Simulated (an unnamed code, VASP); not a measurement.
# Cross-check of Bi (Bismuth) between VASP and the unnamed code, part 2 of 2

One calculation is typed for both programs; each brings its own data sets. How far apart do they land? The structure shown is the end of the unnamed-code relaxation below.

VASP 6.6.1 and the unnamed code.

So far. Step 3 (VASP: single point, PBEsol, pair 1): The run ends at a pressure of -0.27 GPa, with forces up to 0.0030 eV/Å.

## (6) VASP: single point, PBEsol, pair 2

Level of this step: PBEsol; plane waves and PAW (Bi_d) (VASP).

The same cell, functional, mesh and smearing now go to VASP, with its own data sets.

INCAR

```
SYSTEM = Bi
PREC = Accurate
ENCUT = 500
EDIFF = 1E-06
NELM = 120
ISMEAR = 1
SIGMA = 0.2
LREAL = .FALSE.
ALGO = Normal
GGA = PS
NBANDS = 21
LORBIT = 11
LWAVE = .FALSE.
LCHARG = .FALSE.
ISIF = 2
LASPH = .TRUE.
GGA_COMPAT = .FALSE.
KPAR = 2
```

POSCAR

```
Bi
1.0
    2.2464453965      1.2969858544      4.0004248574
   -2.2464453965      1.2969858544      4.0004248574
    0.0000000000     -2.5939717087      4.0004248575
Bi
2
Direct
    0.2353008408      0.2353008404      0.2353008408
    0.7646991592      0.7646991596      0.7646991592
```

KPOINTS

```
Automatic mesh
0
Gamma
12 12 12
0 0 0
```

Potentials, in the order of the species: Bi_d (PBE family, release 64).

Command:

```console
mpirun -np 2 vasp_std
```

Numbers of over 12 decimals in the logs are rounded to 6 here.

The log of the run:

```text
[banner, memory and clock lines left out]
running    2 mpi-ranks, on    1 nodes
[...]
[... a notice as in an earlier step ...]

 LDA part: xc-table for (Slater+PW92), standard interpolation
 POSCAR, INCAR and KPOINTS ok, starting setup
[...]
entering main loop
       N       E                     dE             d eps       ncg     rms          rms(c)
DAV:   1     0.301793330938E+03    0.30179E+03   -0.16028E+04  7938   0.168E+03
DAV:   2     0.165521390695E+02   -0.28524E+03   -0.27915E+03  8018   0.439E+02
DAV:   3    -0.774388697174E+01   -0.24296E+02   -0.24010E+02  9442   0.146E+02
DAV:   4    -0.857886452860E+01   -0.83498E+00   -0.83443E+00  9519   0.298E+01
[...]
DAV:   8    -0.859926294354E+01    0.17065E-04   -0.16887E-03  9194   0.509E-01    0.178E-02
DAV:   9    -0.859927088158E+01   -0.79380E-05   -0.71711E-05 12038   0.737E-02    0.943E-03
DAV:  10    -0.859927015322E+01    0.72836E-06   -0.32343E-06  7821   0.128E-02
   1 F= -.85992702E+01 E0= -.85996876E+01  d E =0.125231E-02
```

From OUTCAR (step 6):

```text
  Total       -0.0307513     -0.0307513     -0.3879162      0.0000000     -0.0000000      0.0000000
  in kB       -0.7045071     -0.7045071     -8.8870988      0.0000000     -0.0000000      0.0000000
  external PRESSURE =      -3.4320377 kB  Pullay stress =       0.0000000 kB

 POSITION                                       TOTAL-FORCE (eV/Angst)
 -----------------------------------------------------------------------------------
      0.00000     -0.00000      2.82391         0.000000      0.000000      0.003094
     -0.00000      0.00000      9.17736         0.000000     -0.000000     -0.003094
 -----------------------------------------------------------------------------------
    total drift:                                0.000000      0.000000     -0.000000

  FREE ENERGIE OF THE ION-ELECTRON SYSTEM (eV)
  ---------------------------------------------------
  free  energy   TOTEN  =        -8.5992701532 eV

  energy  without entropy=       -8.6005224681  energy(sigma->0) =       -8.59968759

[... 1 part as in an earlier step ...]

[... 2 further parts left out ...]
[key lines of the parts left out:]
E-fermi :   6.2474
```

The run ends at a pressure of -0.34 GPa, with forces up to 0.0031 eV/Å.

## (7) Differences

Both answers:

| quantity | unnamed code | VASP | difference |
| --- | --- | --- | --- |
| pressure (GPa) | -0.27 | -0.34 | +0.07 |

The largest component of a force difference here is 3 meV/Å.

## (8) the unnamed code: relaxation, PBEsol

This run makes the geometry at which the two programs are then compared. The cell compared in this pair holds 70.29 Å³, against 69.93 Å³ for the pair before.

The structure compared here is the end of the unnamed-code relaxation.

input.yaml

```yaml
crystal:
  lattice:
    - [2.2464453965, 1.2969858544, 4.0392639337]
    - [-2.2464453965, 1.2969858544, 4.0392639337]
    - [0.0, -2.5939717087, 4.0392639338]
  atoms:
    - { symbol: Bi, position: [0.2353008408, 0.2353008404, 0.2353008408] }
    - { symbol: Bi, position: [0.7646991592, 0.7646991596, 0.7646991592] }
  conventional_axes: [[1, -1, 0], [0, 1, -1], [1, 1, 1]]
kpoints:
  mp_grid: { grid: [12, 12, 12] }
hamiltonian:
  xc: pbesol
  pseudopotentials: { kind: paw, paw: { folder: soft_1 }, xc_functional: pbe }
scf:
  occupations: { method: methfessel_paxton, width: 0.2 }
output:
  forces: true
  stress: true
  eigenvalues: true
relax:
  adjacent_minimum: "off"
  f_tol: 0.001
  max_steps: 60
  cell: { stress_tol: 0.01, fix: [c, angles] }
```

Command:

```console
dft run input.yaml --threads 4 --pin off --max-ram 10240MiB --backend cpu --events-out ev --progress --plain --runs-dir out
```

The log of the run:

```text
[...]
Crystal: 2 atoms, lattice volume = 70.613 Å³
Basis set: ecut = 420 eV, 1357 PW (Γ), exchange–correlation on 72×72×72 points (8 copies of the dense FFT grid, shifted against one another)
Bands: 19, of which v1, the nominal top of the filled ones, is band 15 counted from 1 (14 counted from 0)
Symmetry: 4 space group operations
k-points: 476 of 1728
[...]
k-point 475: bands = [... 11 lower, -0.4146, 8.8629, 9.1586, 9.1586, 10.4045, 10.4045, 10.4179, 16.4366]
--- Relaxed structure (4 steps of the walk, 4 accepted, 1 SCFs on fresh bases) ---
[...]
cell:  # Å, volume = 70.2946 Å³
    - [2.241375, 1.294059, 4.039264]
    - [-2.241375, 1.294059, 4.039264]
    - [1.0297900621251494e-18, -2.588117, 4.039264]
  atoms:
    - { symbol: Bi, position: [0.234832, 0.234832, 0.234832] }
    - { symbol: Bi, position: [0.765168, 0.765168, 0.765168] }
[key lines of the parts left out:]
SCF converged after 5 iterations
Free energy (F): -24488.921983 eV
Fermi energy:    9.613179 eV
P = ⅓ Tr σ = -0.3504 GPa (-3.504 kbar)
```

Elapsed: 41 s, on 4 threads of Arm Neoverse V1, shared host; peak memory 0.79 GiB.

## (9) VASP: single point, PBEsol, pair 3

The same cell, functional, mesh and smearing now go to VASP, with its own data sets.

INCAR is that of step 6.

POSCAR

```
Bi
1.0
    2.2413751794      1.2940585632      4.0392639337
   -2.2413751794      1.2940585632      4.0392639337
    0.0000000000     -2.5881171262      4.0392639338
Bi
2
Direct
    0.2348322069      0.2348322079      0.2348322069
    0.7651677931      0.7651677921      0.7651677931
```

KPOINTS is that of step 6.

Command:

```console
mpirun -np 2 vasp_std
```

The log of the run:

```text
[... set-up lines as in an earlier step ...]
 entering main loop
       N       E                     dE             d eps       ncg     rms          rms(c)
DAV:   1     0.301151836913E+03    0.30115E+03   -0.16066E+04  7956   0.168E+03
DAV:   2     0.166615822582E+02   -0.28449E+03   -0.27852E+03  8043   0.438E+02
DAV:   3    -0.772385339297E+01   -0.24385E+02   -0.24041E+02  9398   0.146E+02
DAV:   4    -0.857416959774E+01   -0.85032E+00   -0.84964E+00  9599   0.299E+01
[...]
DAV:   9    -0.859527221894E+01   -0.10002E-04   -0.75430E-05 12006   0.720E-02    0.992E-03
DAV:  10    -0.859527121883E+01    0.10001E-05   -0.36456E-06  7854   0.139E-02    0.190E-03
DAV:  11    -0.859527134952E+01   -0.13068E-06   -0.39160E-07  5744   0.608E-03
   1 F= -.85952713E+01 E0= -.85956829E+01  d E =0.123471E-02
```

Parts of OUTCAR (step 9):

```text
  Total       -0.0324879     -0.0324879     -0.4904749      0.0000000     -0.0000000      0.0000000
  in kB       -0.7404742     -0.7404742    -11.1790631      0.0000000     -0.0000000      0.0000000
  external PRESSURE =      -4.2200038 kB  Pullay stress =       0.0000000 kB

 POSITION                                       TOTAL-FORCE (eV/Angst)
 -----------------------------------------------------------------------------------
     -0.00000      0.00000      2.84565         0.000000      0.000000      0.003105
      0.00000     -0.00000      9.27214         0.000000     -0.000000     -0.003105
 -----------------------------------------------------------------------------------
    total drift:                                0.000000      0.000000     -0.000000

  FREE ENERGIE OF THE ION-ELECTRON SYSTEM (eV)
  ---------------------------------------------------
  free  energy   TOTEN  =        -8.5952713495 eV

  energy  without entropy=       -8.5965060591  energy(sigma->0) =       -8.59568292

[... 1 part as in an earlier step ...]

[... 2 further parts left out ...]
[key lines of the parts left out:]
E-fermi :   6.2029
```

The run ends at a pressure of -0.42 GPa, with forces up to 0.0031 eV/Å.

## (10) Comparison

Compared:

| quantity | unnamed code | VASP | difference |
| --- | --- | --- | --- |
| pressure (GPa) | -0.35 | -0.42 | +0.07 |

The largest component of a force difference here is 3 meV/Å.

## (11) Summary of results

```
difference in pressure (single point, PBEsol, pair 1) : 0.077 GPa
difference in pressure (single point, PBEsol, pair 2) : 0.068 GPa
difference in pressure (single point, PBEsol, pair 3) : 0.072 GPa
```

**Reading.** The difference in pressure is 0.077 GPa (single point, PBEsol, pair 1), within the 1 GPa picked in this series as the mark of a large difference. 3 further pairs of this series are not shown here. Such differences can come from data sets, numerical settings and the points named under the comparisons, not from the functional's error against experiment.

[Lines on the potential files, build, host, timing and source positions are cut from VASP's logs without a mark.]

[Logs are printed without paths, hosts, clocks, repeated set-up lines and the standing remarks that a program may print on its own settings, such as how far it seeks lower states.]

[Hosts, paths, dates, database ids (printed as entryN), source tags and the programs' standing remarks are cut or masked in the printed files.]

[VASP runs that did not converge can be left out without a line of their own.]
